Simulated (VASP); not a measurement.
# InBi (F-43m) in VASP: further runs

The runs below take InBi through relaxation of cell and atoms, with r2SCAN.

Everything below comes from runs of VASP 6.6.1. Logs are shortened: lines on timing, memory, paths and dates and some standing lists are left out, and cuts for length are marked.

## Step 1: The cell of the first run

Symmetry: F-43m, No. 216, cubic system. The conventional cell has a = 6.767 Å, b = 6.767 Å, c = 6.767 Å, α = 90.00°, β = 90.00°, γ = 90.00°. In (site symmetry -43m) has 4 Bi at 2.93 Å within 3.9 Å. Bi (site symmetry -43m) has 4 In at 2.93 Å within 3.9 Å.

## Step 2: Relaxation of cell and atoms, r2SCAN

POSCAR reads:

```
InBi
1.0
    0.0000000000      3.3835400000      3.3835400000
    3.3835400000      0.0000000000      3.3835400000
    3.3835400000      3.3835400000      0.0000000000
In Bi
1 1
Direct
    0.0000000000      0.0000000000      0.0000000000
    0.2500000000      0.2500000000      0.2500000000
```

INCAR.step1 reads:

```
SYSTEM = InBi
PREC = Accurate
ENCUT = 600
ISMEAR = -1
SIGMA = 0.05
LREAL = .FALSE.
LASPH = .TRUE.
NELM = 60
GGA = PE
ALGO = Normal
EDIFF = 1E-4
LWAVE = .TRUE.
LCHARG = .FALSE.
```

INCAR.step2 reads:

```
SYSTEM = InBi
PREC = Accurate
ENCUT = 600
EDIFF = 1E-6
ISMEAR = -1
SIGMA = 0.05
LREAL = .FALSE.
LASPH = .TRUE.
NELM = 60
ALGO = Normal
ISIF = 3
LWAVE = .FALSE.
LCHARG = .FALSE.
METAGGA = R2SCAN
LMIXTAU = .TRUE.
IBRION = 2
NSW = 80
EDIFFG = -0.01
ISTART = 1
```

KPOINTS reads:

```
Automatic mesh
0
G
  7 7 7
  0 0 0
```

Potentials or basis: VASP PAW PBE potentials, release 64 (In_d, Bi_d).

Launch:

```
> cat potpaw_PBE.64/In_d/POTCAR potpaw_PBE.64/Bi_d/POTCAR > POTCAR
> cp INCAR.step1 INCAR
> mpirun -np 1 vasp_std > vasp.out
> cp INCAR.step2 INCAR
> mpirun -np 1 vasp_std > vasp.out
```

OUTCAR:

```text
SYSTEM = InBi
   PREC = Accurate
   ENCUT = 600
   EDIFF = 1E-6
   ISMEAR = -1
   LREAL = .FALSE.
   LASPH = .TRUE.
   NELM = 60
   ISIF = 3
   METAGGA = R2SCAN
   IBRION = 2
   NSW = 80
   EDIFFG = -0.01
   ISTART = 1

 ion  position               nearest neighbor table
   1  0.000  0.000  0.000-   2 2.93   2 2.93   2 2.93   2 2.93
   2  0.250  0.250  0.250-   1 2.93   1 2.93   1 2.93   1 2.93

  LATTYP: Found a face centered cubic cell.
 ALAT       =     6.7670800000

  Lattice vectors:

 A1 = (   0.0000000000,   3.3835400000,   3.3835400000)
 A2 = (   3.3835400000,   0.0000000000,   3.3835400000)
 A3 = (   3.3835400000,   3.3835400000,   0.0000000000)

Analysis of symmetry for initial positions (statically):
=====================================================================
 Subroutine PRICEL returns:
 Original cell was already a primitive cell.

 Routine SETGRP: Setting up the symmetry group for a
 face centered cubic supercell.

 Subroutine GETGRP returns: Found 24 space group operations
 (whereof 24 operations were pure point group operations)
 out of a pool of 48 trial point group operations.

The static configuration has the point symmetry T_d .

Analysis of symmetry for dynamics (positions and initial velocities):
=====================================================================
 Subroutine PRICEL returns:
 Original cell was already a primitive cell.

 Routine SETGRP: Setting up the symmetry group for a
 face centered cubic supercell.

 Subroutine GETGRP returns: Found 24 space group operations
 (whereof 24 operations were pure point group operations)
 out of a pool of 48 trial point group operations.

The dynamic configuration has the point symmetry T_d .

 Subroutine INISYM returns: Found 24 space group operations
 (whereof 24 operations are pure point group operations),
 and found     1 'primitive' translations

----------------------------------------------------------------------------------------

                                     Primitive cell

  volume of cell :      77.4719

  direct lattice vectors                    reciprocal lattice vectors
     0.000000000  3.383540000  3.383540000    -0.147774225  0.147774225  0.147774225
     3.383540000  0.000000000  3.383540000     0.147774225 -0.147774225  0.147774225
     3.383540000  3.383540000  0.000000000     0.147774225  0.147774225 -0.147774225

  length of vectors
     4.785048157  4.785048157  4.785048157     0.255952465  0.255952465  0.255952465

  position of ions in fractional coordinates (direct lattice)
     0.000000000  0.000000000  0.000000000
     0.250000000  0.250000000  0.250000000

  ion indices of the primitive-cell ions
   primitive index   ion index
                 1           1
                 2           2

----------------------------------------------------------------------------------------

 KPOINTS: Automatic mesh

Automatic generation of k-mesh.
 Grid dimensions read from file:
 generate k-points for:    7    7    7

 Generating k-lattice:

  Cartesian coordinates                     Fractional coordinates (reciprocal lattice)
    -0.021110604  0.021110604  0.021110604     0.142857143  0.000000000  0.000000000
     0.021110604 -0.021110604  0.021110604     0.000000000  0.142857143  0.000000000
     0.021110604  0.021110604 -0.021110604     0.000000000  0.000000000  0.142857143

  Length of vectors
     0.036564638  0.036564638  0.036564638

  Shift w.r.t. Gamma in fractional coordinates (k-lattice)
     0.000000000  0.000000000  0.000000000

 Subroutine IBZKPT returns following result:
 ===========================================

 Found     20 irreducible k-points:

 Following reciprocal coordinates:
            Coordinates               Weight
  0.000000  0.000000  0.000000      1.000000
  0.142857  0.000000  0.000000      8.000000
  0.285714  0.000000  0.000000      8.000000
  0.428571  0.000000  0.000000      8.000000
  0.142857  0.142857  0.000000      6.000000
  0.285714  0.142857  0.000000     24.000000
[... 12 lines left out ...]
 -0.428571  0.428571  0.142857     24.000000
 -0.285714  0.428571  0.142857     24.000000
   k-points           NKPTS =     20   k-points in BZ     NKDIM =     20   number of bands    NBANDS=     18
   number of dos      NEDOS =    301   number of ions     NIONS =      2
   total plane-waves  NPLWV =  64000
   dimension x,y,z NGX =    40 NGY =   40 NGZ =   40
   dimension x,y,z NGXF=    80 NGYF=   80 NGZF=   80
   ions per type =               1   1
   NGX,Y,Z   is equivalent  to a cutoff of  13.90, 13.90, 13.90 a.u.
   NGXF,Y,Z  is equivalent  to a cutoff of  27.79, 27.79, 27.79 a.u.
 SYSTEM =  InBi
   PREC   = accura    normal or accurate (medium, high low for compatibility)
   ISTART =      1    job   : 0-new  1-cont  2-samecut
   ICHARG =      0    charge: 1-file 2-atom 10-const
   ISPIN  =      1    spin polarized calculation?
   LNONCOLLINEAR =      F non collinear calculations
   LSORBIT =      F    spin-orbit coupling
   LASPH  =      T    aspherical Exc in radial PAW
   ENCUT  =  600.0 eV  44.10 Ry    6.64 a.u.   9.56  9.56  9.56*2*pi/ulx,y,z
   NELM   =     60;   NELMIN=  2; NELMDL=  0     # of ELM steps
   EDIFF  = 0.1E-05   stopping-criterion for ELM
   LREAL  =      F    real-space projection
   EDIFFG = -.1E-01   stopping-criterion for IOM
   NSW    =     80    number of steps for IOM
   IBRION =      2    ionic relax: 0-MD 1-quasi-New 2-CG
   NFREE  =      1    steps in history (QN), initial steepest desc. (CG)
   ISIF   =      3    stress and relaxation
   ISYM   =      2    0-nonsym 1-usesym 2-fastsym
   POTIM  = 0.5000    time-step for ionic-motion
   TEBEG  =    0.0;   TEEND  =   0.0 temperature during run
   PSTRESS=    0.0 pullay stress
   NELECT =      28.0000    total number of electrons
   NUPDOWN=      -1.0000    fix difference up-down
   EMIN   =  10.00;   EMAX   =-10.00  energy-range for DOS
   EFERMI =   0.00;   METHOD = LEGACY
   ISMEAR =    -1;   SIGMA  =   0.05  broadening in eV -4-tet -1-fermi 0-gaus
   EFERMI_NEDOS =   21; number of points for ismear=-14 and -15
   IALGO  =     38    algorithm
   IMIX   =      4    mixing-type and parameters
     AMIX     =   0.40;   BMIX     =  1.00
     AMIX_MAG =   1.60;   BMIX_MAG =  1.00
  volume/ion in A,a.u.               =      38.74       261.40
  Fermi-wavevector in a.u.,A,eV,Ry     =   1.166128  2.203662 18.501941  1.359854
  Thomas-Fermi vector in A             =   2.302645
   LORBIT       =      0    0 simple, 1 ext, 2 COOP (PROOUT), +10 PAW based schemes
   METAGGA = R2SCAN    functional components
   LHFCALC =     F    Hartree Fock is set to
   AEXX    =    0.0000 exact exchange contribution
   IVDW    =     0    specifies the selected vdW correction
   LEPSILON=     F    determine dielectric tensor
   LRPA    =     F    only Hartree local field effects (RPA)
 conjugate gradient relaxation of ions
 non-spin polarized calculation
  energy-cutoff  :      600.00
  volume of cell :       77.47
 maximum number of plane-waves:      2637
 NGX is ok and might be reduce to    40
   NGX = 19   NGY = 19   NGZ = 19

--------------------------------------- Ionic step        1  -------------------------------------------

 number of electron      28.0000006 magnetization

 Free energy of the ion-electron system (eV)
  ---------------------------------------------------
  ext. energy  EPLUGINS =         0.00000000
  ---------------------------------------------------
  free energy    TOTEN  =       -81.23857112 eV

  energy without entropy =      -81.23679005  energy(sigma->0) =      -81.23768058

------------------------ aborting loop because EDIFF is reached ----------------------------------------

  FORCE on cell =-STRESS in cart. coord.  units (eV):
  Direction    XX          YY          ZZ          XY          YZ          ZX
  --------------------------------------------------------------------------------------
  -------------------------------------------------------------------------------------
  Total       -0.0686890     -0.0686890     -0.0686890      0.0000000     -0.0000000      0.0000000
  in kB       -1.4205406     -1.4205406     -1.4205406      0.0000000     -0.0000000      0.0000000
  external PRESSURE =      -1.4205406 kB  Pullay stress =       0.0000000 kB

 VOLUME and BASIS-vectors are now :
 -----------------------------------------------------------------------------
  energy-cutoff  :      600.00
  volume of cell :       77.47
      direct lattice vectors                 reciprocal lattice vectors
     0.000000000  3.383540000  3.383540000    -0.147774225  0.147774225  0.147774225
     3.383540000  0.000000000  3.383540000     0.147774225 -0.147774225  0.147774225
     3.383540000  3.383540000  0.000000000     0.147774225  0.147774225 -0.147774225
[... 37 lines left out ...]
 POSITION                                       TOTAL-FORCE (eV/Angst)
 -----------------------------------------------------------------------------------
      6.75587      6.75587      6.75587        -0.000000     -0.000000      0.000000
      1.68897      1.68897      1.68897         0.000000      0.000000     -0.000000
 -----------------------------------------------------------------------------------
    total drift:                               -0.000002     -0.000002     -0.000002

  FREE ENERGIE OF THE ION-ELECTRON SYSTEM (eV)
  ---------------------------------------------------
  free  energy   TOTEN  =       -81.2386934610 eV

  energy  without entropy=      -81.2369656292  energy(sigma->0) =      -81.23782955

--------------------------------------- Ionic step        3  -------------------------------------------

 number of electron      28.0000006 magnetization

 Free energy of the ion-electron system (eV)
  ---------------------------------------------------
  ext. energy  EPLUGINS =         0.00000000
  ---------------------------------------------------
  free energy    TOTEN  =       -81.23870375 eV

  energy without entropy =      -81.23696340  energy(sigma->0) =      -81.23783357

 E-fermi :   4.3586     XC(G=0):  -9.1163

 val. band max:        4.1265983282   @ k =   0.1429   0.0000   0.0000
 cond. band min:       4.3743527014   @ k =   0.0000   0.0000   0.0000
 fundamental gap:      0.2477543732
 Fermi energy:         4.3586084486

 k-point     1 :       0.0000    0.0000    0.0000
  band No.  band energies     occupation
      1     -18.6525      2.00000
      2     -18.6525      2.00000
      3     -18.6525      2.00000
      4     -18.6196      2.00000
      5     -18.6196      2.00000
      6     -10.7938      2.00000
[... 10 lines left out ...]
     17       7.4707      0.00000
     18       7.4707      0.00000
[... 419 lines left out ...]
 POSITION                                       TOTAL-FORCE (eV/Angst)
 -----------------------------------------------------------------------------------
      0.00000      0.00000      0.00000        -0.000000     -0.000000     -0.000000
      1.68961      1.68961      1.68961         0.000000      0.000000      0.000000
 -----------------------------------------------------------------------------------
    total drift:                               -0.000002     -0.000002     -0.000002

  FREE ENERGIE OF THE ION-ELECTRON SYSTEM (eV)
  ---------------------------------------------------
  free  energy   TOTEN  =       -81.2387037523 eV

  energy  without entropy=      -81.2369633957  energy(sigma->0) =      -81.23783357

 reached required accuracy - stopping structural energy minimisation
```

It took 3.5 min on 1 thread of Intel Xeon 6975P-C (Granite Rapids), shared host; peak memory 0.27 GiB.

Results:

| Quantity | Value |
| --- | --- |
| Free energy | -81.2387 eV |
| Relaxed volume | 38.59 Å³/atom |
| Relaxed cell | a = 4.779 Å, b = 4.779 Å, c = 4.779 Å, α = 60.00°, β = 60.00°, γ = 60.00° |
| Space group after relaxing (to 0.1 Å) | F-43m (No. 216) |
| Energy gained by relaxing | 0.1 meV/atom |
| Ionic steps | 3 |
| Pressure after relaxing | 0.0 GPa |
| Band gap on the k mesh | zero (filled and empty bands touch) |

The path:
| step | energy change (eV) | largest force (eV/Å) | pressure (GPa) | volume (Å³) |
| --- | --- | --- | --- | --- |
| 1 | 0.0000 | 0.0000 | -0.14 | 77.47 |
| 2 | -0.0001 | 0.0000 | 0.05 | 77.09 |
| 3 | -0.0001 | 0.0000 | -0.01 | 77.18 |

Final structure:
```yaml
crystal:
  lattice:
    - [0.00000, 3.37923, 3.37923]
    - [3.37923, 0.00000, 3.37923]
    - [3.37923, 3.37923, 0.00000]
  atoms:
    - { symbol: In, position: [0.00000, 0.00000, 0.00000] }
    - { symbol: Bi, position: [0.25000, 0.25000, 0.25000] }
```

Caveat: the PAW data sets were made with another functional, which shifts forces and pressure a little; spin-orbit coupling is left out, which moves the levels of the heavy elements.

## Step 3: Relaxation of cell and atoms, r2SCAN, target pressure 2 GPa, at which the enthalpy is minimised

POSCAR is that of step 2.

INCAR.step1 reads:

```
SYSTEM = InBi
  PREC = Accurate
  ENCUT = 600
  ISMEAR = -1
  SIGMA = 0.05
  LREAL = .FALSE.
  LASPH = .TRUE.
  NELM = 80
  GGA = PE
  ALGO = Normal
  EDIFF = 1E-4
  LWAVE = .TRUE.
  LCHARG = .FALSE.
```

INCAR.step2 reads:

```
SYSTEM = InBi
  PREC = Accurate
  ENCUT = 600
  EDIFF = 1E-6
  ISMEAR = -1
  SIGMA = 0.05
  LREAL = .FALSE.
  LASPH = .TRUE.
  NELM = 80
  ALGO = Normal
  ISIF = 3
  LWAVE = .FALSE.
  LCHARG = .FALSE.
  METAGGA = R2SCAN
  LMIXTAU = .TRUE.
  IBRION = 2
  NSW = 80
  EDIFFG = -0.01
  PSTRESS = 20.0
  ISTART = 1
```

KPOINTS is that of step 2.

Potentials or basis: VASP PAW PBE potentials, release 64 (In_d, Bi_d).

Launch:

```
> cat potpaw_PBE.64/In_d/POTCAR potpaw_PBE.64/Bi_d/POTCAR > POTCAR
> cp INCAR.step1 INCAR
> mpirun -np 1 vasp_std > vasp.out
> cp INCAR.step2 INCAR
> mpirun -np 1 vasp_std > vasp.out
```

Run time: 5 min. Hardware: 1 thread of Intel Xeon 6975P-C (Granite Rapids), shared host; peak memory 0.28 GiB.

It converged, with:

```
Free energy                                                : -81.2167 eV
Relaxed volume                                             : 36.74 Å³/atom
Relaxed cell                                               : a = 4.701 Å, b = 4.701 Å, c = 4.701 Å, α = 60.00°, β = 60.00°, γ = 60.00°
Space group after relaxing (to 0.1 Å)                      : F-43m (No. 216)
Energy change on relaxing (the run minimises the enthalpy) : +10.9 meV/atom
Ionic steps                                                : 3
Pressure after relaxing                                    : 2.0 GPa
Band gap on the k mesh                                     : zero (filled and empty bands touch)
```

The path:
```csv
step,energy change (eV),largest force (eV/Å),pressure (GPa),volume (Å³)
1,0.0000,0.0000,-0.14,77.47
2,0.0484,0.0000,3.10,71.81
3,0.0219,0.0000,1.99,73.48
```

Final structure:
```
CELL_PARAMETERS angstrom
0.00000 3.32440 3.32440
3.32440 0.00000 3.32440
3.32440 3.32440 0.00000
ATOMIC_POSITIONS crystal
In 0.00000 0.00000 0.00000
Bi 0.25000 0.25000 0.25000
```

Levels at points of the mesh, in eV from the Fermi level:
| k point | band 12 | band 13 | band 14 | band 15 | band 16 | band 17 |
| --- | --- | --- | --- | --- | --- | --- |
| (0.00, 0.00, 0.00) | -1.40 | -0.01 | -0.01 | -0.01 | 3.10 | 3.10 |

Caveat: the cell is relaxed towards a set pressure, so the run minimises the enthalpy, not the energy; the PAW data sets were made with another functional, which shifts forces and pressure a little; spin-orbit coupling is left out, which moves the levels of the heavy elements.
